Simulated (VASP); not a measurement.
# YSi2 (P6/mmm) in VASP: notebook

YSi2 is run at these levels: PBEsol; tasks: single point.

All numbers are computed with VASP 6.6.1; they aren't measurements. Logs are shortened: lines on timing, memory, paths and dates and some standing lists are left out, and cuts for length are marked.

### 1 The cell of the first run

It takes space group P6/mmm (No. 191, hexagonal). The conventional cell has a = 3.753 Å, b = 3.753 Å, c = 4.140 Å, α = 90.00°, β = 90.00°, γ = 120.00°. Y (site symmetry 6/mmm) has 12 Si at 3.00 Å and 6 Y at 3.75 Å within 3.9 Å. Within 3.0 Å of Si (site symmetry -6m2) lie 3 Si at 2.17 Å and 6 Y at 3.00 Å.

### 2 Single point, PBEsol (equal xx and yy strain of -2 %)

File INCAR:

```
  PREC = Accurate
  ENCUT = 520
  EDIFF = 1E-6
  ISMEAR = -1
  SIGMA = 0.05
  LREAL = F
  LASPH = T
  NELM = 60
  ALGO = Normal
  ISIF = 2
  LWAVE = F
  LCHARG = T
  GGA = PS
  LELF = T
  LVHAR = T
  NBANDS = 16
```

File KPOINTS:

```
regular mesh
0
Gamma
  12 12 10
```

File POSCAR:

```
YSi2
1.0
    3.7534011473      0.0000000000      0.0000000000
   -1.8767005736      3.2505407441      0.0000000000
    0.0000000000      0.0000000000      4.1400000000
Y Si
1 2
Direct
    0.0000000000      0.0000000000      0.0000000000
    0.3333333333      0.6666666667      0.5000000000
    0.6666666667      0.3333333333      0.5000000000
```

Potentials or basis: VASP PAW PBE potentials, release 64 (Y_sv, Si).

On the command line:

```bash
> cat potpaw_PBE.64/Y_sv/POTCAR potpaw_PBE.64/Si/POTCAR > POTCAR
> mpirun -np 1 vasp_std > vasp.out
```

OUTCAR:

```text
PREC = Accurate
   ENCUT = 520
   EDIFF = 1E-6
   ISMEAR = -1
   LREAL = F
   LASPH = T
   NELM = 60
   ISIF = 2
   GGA = PS

 ion  position               nearest neighbor table
   1  0.000  0.000  0.000-   2 3.00   3 3.00   2 3.00   3 3.00   2 3.00   2 3.00   3 3.00   3 3.00
                             3 3.00   3 3.00   2 3.00   2 3.00
   2  0.333  0.667  0.500-   3 2.17   3 2.17   3 2.17   1 3.00   1 3.00   1 3.00   1 3.00   1 3.00
                             1 3.00
   3  0.667  0.333  0.500-   2 2.17   2 2.17   2 2.17   1 3.00   1 3.00   1 3.00   1 3.00   1 3.00
                             1 3.00

  LATTYP: Found a hexagonal cell.
 ALAT       =     3.7534011473
 C/A-ratio  =     1.1029996096

  Lattice vectors:

 A1 = (   3.7534011473,   0.0000000000,   0.0000000000)
 A2 = (  -1.8767005736,   3.2505407441,   0.0000000000)
 A3 = (   0.0000000000,   0.0000000000,   4.1400000000)

Analysis of symmetry for initial positions (statically):
=====================================================================
 Subroutine PRICEL returns:
 Original cell was already a primitive cell.

 Routine SETGRP: Setting up the symmetry group for a
 hexagonal supercell.

 Subroutine GETGRP returns: Found 24 space group operations
 (whereof 24 operations were pure point group operations)
 out of a pool of 24 trial point group operations.

The static configuration has the point symmetry D_6h.

Analysis of symmetry for dynamics (positions and initial velocities):
=====================================================================
 Subroutine PRICEL returns:
 Original cell was already a primitive cell.

 Routine SETGRP: Setting up the symmetry group for a
 hexagonal supercell.

 Subroutine GETGRP returns: Found 24 space group operations
 (whereof 24 operations were pure point group operations)
 out of a pool of 24 trial point group operations.

The dynamic configuration has the point symmetry D_6h.

 Subroutine INISYM returns: Found 24 space group operations
 (whereof 24 operations are pure point group operations),
 and found     1 'primitive' translations

----------------------------------------------------------------------------------------

                                     Primitive cell

  volume of cell :      50.5104

  direct lattice vectors                    reciprocal lattice vectors
     3.753401147  0.000000000  0.000000000     0.266425026  0.153820561  0.000000000
    -1.876700574  3.250540744  0.000000000     0.000000000  0.307641122  0.000000000
     0.000000000  0.000000000  4.140000000     0.000000000  0.000000000  0.241545894

  length of vectors
     3.753401147  3.753401147  4.140000000     0.307641121  0.307641122  0.241545894

  position of ions in fractional coordinates (direct lattice)
     0.000000000  0.000000000  0.000000000
     0.333333333  0.666666667  0.500000000
     0.666666667  0.333333333  0.500000000

  ion indices of the primitive-cell ions
   primitive index   ion index
                 1           1
                 2           2
                 3           3

----------------------------------------------------------------------------------------

 KPOINTS: regular mesh

Automatic generation of k-mesh.
 Grid dimensions read from file:
 generate k-points for:   12   12   10

 Generating k-lattice:

  Cartesian coordinates                     Fractional coordinates (reciprocal lattice)
     0.022202086  0.012818380  0.000000000     0.083333333  0.000000000  0.000000000
     0.000000000  0.025636760  0.000000000     0.000000000  0.083333333  0.000000000
     0.000000000  0.000000000  0.024154589     0.000000000  0.000000000  0.100000000

  Length of vectors
     0.025636760  0.025636760  0.024154589

  Shift w.r.t. Gamma in fractional coordinates (k-lattice)
     0.000000000  0.000000000  0.000000000

 Subroutine IBZKPT returns following result:
 ===========================================

 Found    114 irreducible k-points:

 Following reciprocal coordinates:
            Coordinates               Weight
  0.000000  0.000000  0.000000      1.000000
  0.083333  0.000000  0.000000      6.000000
  0.166667  0.000000  0.000000      6.000000
  0.250000  0.000000  0.000000      6.000000
  0.333333  0.000000  0.000000      6.000000
  0.416667  0.000000  0.000000      6.000000
[... 16 lines left out ...]
  0.250000  0.000000  0.100000     12.000000
  0.333333  0.000000  0.100000     12.000000
 [... further k-points ...]
   k-points           NKPTS =    114   k-points in BZ     NKDIM =    114   number of bands    NBANDS=     16
   number of dos      NEDOS =    301   number of ions     NIONS =      3
   total plane-waves  NPLWV =  25088
   dimension x,y,z NGX =    28 NGY =   28 NGZ =   32
   dimension x,y,z NGXF=    56 NGYF=   56 NGZF=   64
   ions per type =               1   2
   NGX,Y,Z   is equivalent  to a cutoff of  12.40, 12.40, 12.85 a.u.
   NGXF,Y,Z  is equivalent  to a cutoff of  24.80, 24.80, 25.70 a.u.
 SYSTEM =  unknown system
   PREC   = accura    normal or accurate (medium, high low for compatibility)
   ISTART =      0    job   : 0-new  1-cont  2-samecut
   ICHARG =      2    charge: 1-file 2-atom 10-const
   ISPIN  =      1    spin polarized calculation?
   LNONCOLLINEAR =      F non collinear calculations
   LSORBIT =      F    spin-orbit coupling
   LASPH  =      T    aspherical Exc in radial PAW
   ENCUT  =  520.0 eV  38.22 Ry    6.18 a.u.   6.98  6.98  7.70*2*pi/ulx,y,z
   NELM   =     60;   NELMIN=  2; NELMDL= -5     # of ELM steps
   EDIFF  = 0.1E-05   stopping-criterion for ELM
   LREAL  =      F    real-space projection
   EDIFFG = 0.1E-04   stopping-criterion for IOM
   NSW    =      0    number of steps for IOM
   IBRION =     -1    ionic relax: 0-MD 1-quasi-New 2-CG
   NFREE  =      0    steps in history (QN), initial steepest desc. (CG)
   ISIF   =      2    stress and relaxation
   ISYM   =      2    0-nonsym 1-usesym 2-fastsym
   POTIM  = 0.5000    time-step for ionic-motion
   TEBEG  =    0.0;   TEEND  =   0.0 temperature during run
   PSTRESS=    0.0 pullay stress
   NELECT =      19.0000    total number of electrons
   NUPDOWN=      -1.0000    fix difference up-down
   EMIN   =  10.00;   EMAX   =-10.00  energy-range for DOS
   EFERMI =   0.00;   METHOD = LEGACY
   ISMEAR =    -1;   SIGMA  =   0.05  broadening in eV -4-tet -1-fermi 0-gaus
   EFERMI_NEDOS =   21; number of points for ismear=-14 and -15
   IALGO  =     38    algorithm
   IMIX   =      4    mixing-type and parameters
     AMIX     =   0.40;   BMIX     =  1.00
     AMIX_MAG =   1.60;   BMIX_MAG =  1.00
  volume/ion in A,a.u.               =      16.84       113.62
  Fermi-wavevector in a.u.,A,eV,Ry     =   1.181768  2.233219 19.001579  1.396577
  Thomas-Fermi vector in A             =   2.318036
   LORBIT       =      0    0 simple, 1 ext, 2 COOP (PROOUT), +10 PAW based schemes
   GGA     = PS    functional components
   LHFCALC =     F    Hartree Fock is set to
   AEXX    =    0.0000 exact exchange contribution
   IVDW    =     0    specifies the selected vdW correction
   LEPSILON=     F    determine dielectric tensor
   LRPA    =     F    only Hartree local field effects (RPA)
 non-spin polarized calculation
  energy-cutoff  :      520.00
  volume of cell :       50.51
 maximum number of plane-waves:      1374
 NGX is ok and might be reduce to    28
   NGX = 13   NGY = 13   NGZ = 15

 number of electron      18.9999999 magnetization

 Free energy of the ion-electron system (eV)
  ---------------------------------------------------
  ext. energy  EPLUGINS =         0.00000000
  ---------------------------------------------------
  free energy    TOTEN  =       -19.62659941 eV

  energy without entropy =      -19.61349525  energy(sigma->0) =      -19.62004733

 E-fermi :   8.2667     XC(G=0): -11.1637

 val. band max:        8.2249751187   @ k =   0.3333   0.0833   0.0000
 cond. band min:       8.2687050911   @ k =   0.0833   0.0833   0.5000
 fundamental gap:      0.0437299724
 Fermi energy:         8.2667070565

 k-point     1 :       0.0000    0.0000    0.0000
  band No.  band energies     occupation
      1     -34.0961      2.00000
      2     -14.2791      2.00000
      3     -14.0511      2.00000
      4     -14.0511      2.00000
      5      -5.0126      2.00000
      6       4.8857      2.00000
[... 8 lines left out ...]
     15      11.6321      0.00000
     16      11.6321      0.00000

 k-point     2 :       0.0833    0.0000    0.0000
  band No.  band energies     occupation
      1     -34.0942      2.00000
      2     -14.2746      2.00000
      3     -14.0778      2.00000
      4     -14.0567      2.00000
      5      -4.9078      2.00000
      6       4.3356      2.00000
[... 8 lines left out ...]
     15      11.6258      0.00000
     16      11.8620      0.00000

 k-point     3 :       0.1667    0.0000    0.0000
  band No.  band energies     occupation
      1     -34.0889      2.00000
      2     -14.2621      2.00000
      3     -14.1496      2.00000
      4     -14.0720      2.00000
      5      -4.5996      2.00000
      6       3.1922      2.00000
[... 8 lines left out ...]
     15      11.5577      0.00000
     16      12.5113      0.00000

 k-point     4 :       0.2500    0.0000    0.0000
  band No.  band energies     occupation
      1     -34.0818      2.00000
      2     -14.2450      2.00000
      3     -14.2450      2.00000
      4     -14.0929      2.00000
      5      -4.1045      2.00000
      6       1.9313      2.00000
[... 8 lines left out ...]
     15      12.8194      0.00000
     16      13.4929      0.00000
[... 324 lines left out ...]
 k-point    22 :       0.1667    0.0000    0.1000
  band No.  band energies     occupation
      1     -34.0884      2.00000
      2     -14.2801      2.00000
      3     -14.1472      2.00000
      4     -14.0708      2.00000
      5      -4.5281      2.00000
      6       3.2125      2.00000
[... 8 lines left out ...]
     15      11.4899      0.00000
     16      12.1580      0.00000

 k-point    23 :       0.2500    0.0000    0.1000
  band No.  band energies     occupation
      1     -34.0813      2.00000
      2     -14.2639      2.00000
      3     -14.2394      2.00000
      4     -14.0916      2.00000
      5      -4.0485      2.00000
      6       1.9429      2.00000
[... 8 lines left out ...]
     15      12.7529      0.00000
     16      13.1647      0.00000

 k-point    24 :       0.3333    0.0000    0.1000
  band No.  band energies     occupation
      1     -34.0741      2.00000
      2     -14.3348      2.00000
      3     -14.2418      2.00000
      4     -14.1121      2.00000
      5      -3.4113      2.00000
      6       0.7131      2.00000
[... 8 lines left out ...]
     15      13.6908      0.00000
     16      14.4231      0.00000

 [... further k-points ...]
[... 5 lines left out ...]
  --------------------------------------------------------------------------------------
  -------------------------------------------------------------------------------------
  Total        7.8044602      7.8044602     -0.0028478      0.0000000      0.0000000      0.0000000
  in kB      247.5554618    247.5554618     -0.0903314      0.0000000      0.0000000      0.0000000
  external PRESSURE =     165.0068641 kB  Pullay stress =       0.0000000 kB

 VOLUME and BASIS-vectors are now :
 -----------------------------------------------------------------------------
  energy-cutoff  :      520.00
  volume of cell :       50.51
      direct lattice vectors                 reciprocal lattice vectors
     3.753401147  0.000000000  0.000000000     0.266425026  0.153820561  0.000000000
    -1.876700574  3.250540744  0.000000000     0.000000000  0.307641122  0.000000000
     0.000000000  0.000000000  4.140000000     0.000000000  0.000000000  0.241545894

 POSITION                                       TOTAL-FORCE (eV/Angst)
 -----------------------------------------------------------------------------------
      0.00000      0.00000      0.00000         0.000000      0.000000     -0.000000
     -0.00000      2.16703      2.07000        -0.000000      0.000000     -0.000000
      1.87670      1.08351      2.07000         0.000000     -0.000000      0.000000
 -----------------------------------------------------------------------------------
    total drift:                               -0.000000      0.000000      0.000000

  FREE ENERGIE OF THE ION-ELECTRON SYSTEM (eV)
  ---------------------------------------------------
  free  energy   TOTEN  =       -19.6265994051 eV

  energy  without entropy=      -19.6134952543  energy(sigma->0) =      -19.62004733
```

Run time: 80 s. Hardware: 1 thread of Oxide Virtual Turin-like, shared host; peak memory 0.22 GiB.

What came out:

- Free energy: -19.6266 eV
- Pressure: 16.5 GPa
- Band gap on the k mesh: zero (an odd number of electrons rules out a gap without spin polarisation)

Stress tensor (GPa, compression positive):
```
24.76  0.00  0.00
 0.00 24.76  0.00
 0.00  0.00 -0.01
```

Caveat: the cell differs from its parent crystal (equal xx and yy strain of -2 %); the stress differs along the axes, from -0 to 25 GPa; the PAW data sets were made with another functional, which shifts forces and pressure a little.

(Part 1 of 2 ends here.)

The gap in the log of VASP goes by the Fermi energy; the results here count the filled bands.